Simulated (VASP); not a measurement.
# NbRu3 (Pm-3m) in VASP: single point with r2SCAN

Aim: the single point of NbRu3 with r2SCAN.

Everything below comes from runs of VASP 6.6.1. Logs are shortened: lines on timing, memory, paths and dates and some standing lists are left out, and cuts for length are marked.

## (1) The cell of the first run

Symmetry: Pm-3m, No. 221, cubic system. Conventional cell: a = 3.872 Å, b = 3.872 Å, c = 3.872 Å, α = 90.00°, β = 90.00°, γ = 90.00°. Nb (site symmetry m-3m) has 12 Ru at 2.74 Å within 3.6 Å. Ru (site symmetry 4/mmm) has 4 Nb at 2.74 Å and 8 Ru at 2.74 Å within 3.6 Å.

## (2) Single point, r2SCAN

The input, POSCAR:

```
NbRu3
1.0
    3.8716492042      0.0000000000      0.0000000000
    0.0000000000      3.8716492042      0.0000000000
    0.0000000000      0.0000000000      3.8716492042
Nb Ru
1 3
Direct
    0.0000000000      0.0000000000      0.0000000000
    0.0000000000      0.5000000000      0.5000000000
    0.5000000000      0.0000000000      0.5000000000
    0.5000000000      0.5000000000      0.0000000000
```

The input, INCAR.step1:

```
SYSTEM = NbRu3
  PREC = Accurate
  ENCUT = 520
  ISMEAR = 0
  SIGMA = 0.1
  LREAL = .FALSE.
  LASPH = .TRUE.
  NELM = 100
  NBANDS = 36
  GGA = PE
  ALGO = Normal
  EDIFF = 1E-4
  LWAVE = .TRUE.
  LCHARG = .FALSE.
```

The input, INCAR.step2:

```
SYSTEM = NbRu3
  PREC = Accurate
  ENCUT = 520
  EDIFF = 1E-6
  ISMEAR = 0
  SIGMA = 0.1
  LREAL = .FALSE.
  LASPH = .TRUE.
  NELM = 100
  ALGO = Normal
  ISIF = 2
  LWAVE = .FALSE.
  LCHARG = .TRUE.
  METAGGA = R2SCAN
  LMIXTAU = .TRUE.
  LELF = .TRUE.
  LVHAR = .TRUE.
  NBANDS = 36
  ISTART = 1
```

The input, KPOINTS:

```
regular mesh
0
G
  10 10 10
  0 0 0
```

Potentials or basis: VASP PAW PBE potentials, release 64 (Nb_sv, Ru_pv).

Run with:

```
cat potpaw_PBE.64/Nb_sv/POTCAR potpaw_PBE.64/Ru_pv/POTCAR > POTCAR
cp INCAR.step1 INCAR
mpirun -np 1 vasp_std > vasp.out
cp INCAR.step2 INCAR
mpirun -np 1 vasp_std > vasp.out
```

OUTCAR:

```text
SYSTEM = NbRu3
   PREC = Accurate
   ENCUT = 520
   EDIFF = 1E-6
   ISMEAR = 0
   LREAL = .FALSE.
   LASPH = .TRUE.
   NELM = 100
   ISIF = 2
   METAGGA = R2SCAN
   ISTART = 1

 ion  position               nearest neighbor table
   1  0.000  0.000  0.000-   2 2.74   3 2.74   4 2.74   2 2.74   3 2.74   2 2.74   4 2.74   2 2.74
                             3 2.74   4 2.74   3 2.74   4 2.74
   2  0.000  0.500  0.500-   1 2.74   3 2.74   4 2.74   1 2.74   4 2.74   1 2.74   3 2.74   1 2.74
                             3 2.74   4 2.74   4 2.74   3 2.74
   3  0.500  0.000  0.500-   1 2.74   2 2.74   4 2.74   1 2.74   4 2.74   2 2.74   4 2.74   4 2.74
                             1 2.74   2 2.74   1 2.74   2 2.74
   4  0.500  0.500  0.000-   1 2.74   2 2.74   3 2.74   2 2.74   3 2.74   1 2.74   3 2.74   3 2.74
                             1 2.74   2 2.74   2 2.74   1 2.74

  LATTYP: Found a simple cubic cell.
 ALAT       =     3.8716492042

  Lattice vectors:

 A1 = (   3.8716492042,   0.0000000000,   0.0000000000)
 A2 = (   0.0000000000,   3.8716492042,   0.0000000000)
 A3 = (   0.0000000000,   0.0000000000,   3.8716492042)

Analysis of symmetry for initial positions (statically):
=====================================================================
 Subroutine PRICEL returns:
 Original cell was already a primitive cell.

 Routine SETGRP: Setting up the symmetry group for a
 simple cubic supercell.

 Subroutine GETGRP returns: Found 48 space group operations
 (whereof 48 operations were pure point group operations)
 out of a pool of 48 trial point group operations.

The static configuration has the point symmetry O_h .

Analysis of symmetry for dynamics (positions and initial velocities):
=====================================================================
 Subroutine PRICEL returns:
 Original cell was already a primitive cell.

 Routine SETGRP: Setting up the symmetry group for a
 simple cubic supercell.

 Subroutine GETGRP returns: Found 48 space group operations
 (whereof 48 operations were pure point group operations)
 out of a pool of 48 trial point group operations.

The dynamic configuration has the point symmetry O_h .

 Subroutine INISYM returns: Found 48 space group operations
 (whereof 48 operations are pure point group operations),
 and found     1 'primitive' translations

----------------------------------------------------------------------------------------

                                     Primitive cell

  volume of cell :      58.0347

[... 94 lines left out ...]
   EDIFFG = 0.1E-04   stopping-criterion for IOM
   NSW    =      0    number of steps for IOM
   IBRION =     -1    ionic relax: 0-MD 1-quasi-New 2-CG
   NFREE  =      0    steps in history (QN), initial steepest desc. (CG)
   ISIF   =      2    stress and relaxation
   ISYM   =      2    0-nonsym 1-usesym 2-fastsym
   POTIM  = 0.5000    time-step for ionic-motion
   TEBEG  =    0.0;   TEEND  =   0.0 temperature during run
   PSTRESS=    0.0 pullay stress
   NELECT =      55.0000    total number of electrons
   NUPDOWN=      -1.0000    fix difference up-down
   EMIN   =  10.00;   EMAX   =-10.00  energy-range for DOS
   EFERMI =   0.00;   METHOD = LEGACY
   ISMEAR =     0;   SIGMA  =   0.10  broadening in eV -4-tet -1-fermi 0-gaus
   EFERMI_NEDOS =   21; number of points for ismear=-14 and -15
   IALGO  =     38    algorithm
   IMIX   =      4    mixing-type and parameters
     AMIX     =   0.40;   BMIX     =  1.00
     AMIX_MAG =   1.60;   BMIX_MAG =  1.00
  volume/ion in A,a.u.               =      14.51        97.91
  Fermi-wavevector in a.u.,A,eV,Ry     =   1.608051  3.038775 35.182311  2.585827
  Thomas-Fermi vector in A             =   2.703982
   LORBIT       =      0    0 simple, 1 ext, 2 COOP (PROOUT), +10 PAW based schemes
   METAGGA = R2SCAN    functional components
   LHFCALC =     F    Hartree Fock is set to
   AEXX    =    0.0000 exact exchange contribution
   IVDW    =     0    specifies the selected vdW correction
   LEPSILON=     F    determine dielectric tensor
   LRPA    =     F    only Hartree local field effects (RPA)
 non-spin polarized calculation
 Gauss-broadening in eV      SIGMA  =   0.10
  energy-cutoff  :      520.00
  volume of cell :       58.03
 maximum number of plane-waves:      1596
 NGX is ok and might be reduce to    30
   NGX = 15   NGY = 15   NGZ = 15

 number of electron      55.0000016 magnetization

 Free energy of the ion-electron system (eV)
  ---------------------------------------------------
  ext. energy  EPLUGINS =         0.00000000
  ---------------------------------------------------
  free energy    TOTEN  =      -101.74545480 eV

  energy without entropy =     -101.72153898  energy(sigma->0) =     -101.73349689

 E-fermi :  12.2463     XC(G=0): -14.9376

 val. band max:       12.2117864496   @ k =   0.5000   0.4000   0.3000
 cond. band min:      12.2533463634   @ k =   0.2000   0.1000   0.0000
 fundamental gap:      0.0415599137
 Fermi energy:        12.2462970281

 k-point     1 :       0.0000    0.0000    0.0000
  band No.  band energies     occupation
      1     -44.3946      2.00000
      2     -31.8944      2.00000
      3     -31.8944      2.00000
      4     -31.8944      2.00000
      5     -31.4745      2.00000
      6     -31.4745      2.00000
[... 925 lines left out ...]
     35      16.5204      0.00000
     36      20.6325      0.00000

 [... further k-points ...]

------------------------ aborting loop because EDIFF is reached ----------------------------------------

  FORCE on cell =-STRESS in cart. coord.  units (eV):
  Direction    XX          YY          ZZ          XY          YZ          ZX
  --------------------------------------------------------------------------------------
  -------------------------------------------------------------------------------------
  Total        0.2805400      0.2805400      0.2805400      0.0000000      0.0000000      0.0000000
  in kB        7.7449268      7.7449268      7.7449268      0.0000000      0.0000000      0.0000000
  external PRESSURE =       7.7449268 kB  Pullay stress =       0.0000000 kB

 VOLUME and BASIS-vectors are now :
 -----------------------------------------------------------------------------
  energy-cutoff  :      520.00
  volume of cell :       58.03
      direct lattice vectors                 reciprocal lattice vectors
     3.871649204  0.000000000  0.000000000     0.258287863  0.000000000  0.000000000
     0.000000000  3.871649204  0.000000000     0.000000000  0.258287863  0.000000000
     0.000000000  0.000000000  3.871649204     0.000000000  0.000000000  0.258287863

 POSITION                                       TOTAL-FORCE (eV/Angst)
 -----------------------------------------------------------------------------------
      0.00000      0.00000      0.00000         0.000000      0.000000      0.000000
      0.00000      1.93582      1.93582         0.000000      0.000000      0.000000
      1.93582      0.00000      1.93582         0.000000      0.000000      0.000000
      1.93582      1.93582      0.00000         0.000000      0.000000      0.000000
 -----------------------------------------------------------------------------------
    total drift:                                0.000000      0.000000     -0.000000

  FREE ENERGIE OF THE ION-ELECTRON SYSTEM (eV)
  ---------------------------------------------------
  free  energy   TOTEN  =      -101.7454548043 eV

  energy  without entropy=     -101.7215389764  energy(sigma->0) =     -101.73349689
```

OSZICAR.step1:

```text
N       E                     dE             d eps       ncg     rms          rms(c)
DAV:   1     0.682228768023E+03    0.68223E+03   -0.32492E+04  4032   0.167E+03
DAV:   2    -0.126108807842E+02   -0.69484E+03   -0.67996E+03  4264   0.568E+02
DAV:   3    -0.392671235171E+02   -0.26656E+02   -0.25158E+02  5940   0.108E+02
DAV:   4    -0.407324985092E+02   -0.14654E+01   -0.14519E+01  5948   0.201E+01
DAV:   5    -0.407704943481E+02   -0.37996E-01   -0.37963E-01  5800   0.298E+00    0.207E+01
DAV:   6    -0.387092063913E+02    0.20613E+01   -0.57139E+00  4440   0.171E+01    0.572E+00
DAV:   7    -0.386487783141E+02    0.60428E-01   -0.21450E+00  6888   0.828E+00    0.431E+00
DAV:   8    -0.384475338506E+02    0.20124E+00   -0.73145E-01  5396   0.530E+00    0.146E+00
DAV:   9    -0.384500694080E+02   -0.25356E-02   -0.50667E-02  4952   0.151E+00    0.335E-01
DAV:  10    -0.384504449928E+02   -0.37558E-03   -0.41086E-03  6072   0.401E-01    0.808E-02
DAV:  11    -0.384504252693E+02    0.19723E-04   -0.15703E-04  3592   0.828E-02
   1 F= -.38450425E+02 E0= -.38437715E+02  d E =-.254210E-01
```

Run time: 6.7 min. Hardware: 1 thread of Intel Xeon 6975P-C (Granite Rapids), shared host; peak memory 0.24 GiB.

What came out:

```yaml
Free_energy: -101.7455 eV
Pressure: 0.8 GPa
Band_gap_on_the_k_mesh: zero (an odd number of electrons rules out a gap without spin polarisation)
```

Levels at points of the mesh, in eV from the Fermi level:
| k point | band 24 | band 25 | band 26 | band 27 | band 28 | band 29 | band 30 | band 31 | band 32 | band 33 |
| --- | --- | --- | --- | --- | --- | --- | --- | --- | --- | --- |
| (0.00, 0.00, 0.00) | 0.48 | 0.48 | 1.90 | 2.42 | 2.42 | 2.42 | 3.84 | 3.84 | 4.14 | 4.14 |
| (0.50, 0.00, 0.00) | -1.13 | -0.78 | -0.47 | -0.47 | -0.34 | 0.91 | 1.16 | 1.16 | 2.04 | 2.42 |
| (0.50, 0.50, 0.00) | -2.70 | -1.84 | -0.99 | -0.99 | -0.99 | -0.21 | 0.01 | 1.75 | 1.77 | 1.77 |
| (0.50, 0.50, 0.50) | -1.57 | -1.57 | 1.06 | 1.61 | 1.61 | 1.61 | 1.93 | 1.93 | 1.93 | 3.61 |

Caveat: the PAW data sets were made with another functional, which shifts forces and pressure a little.
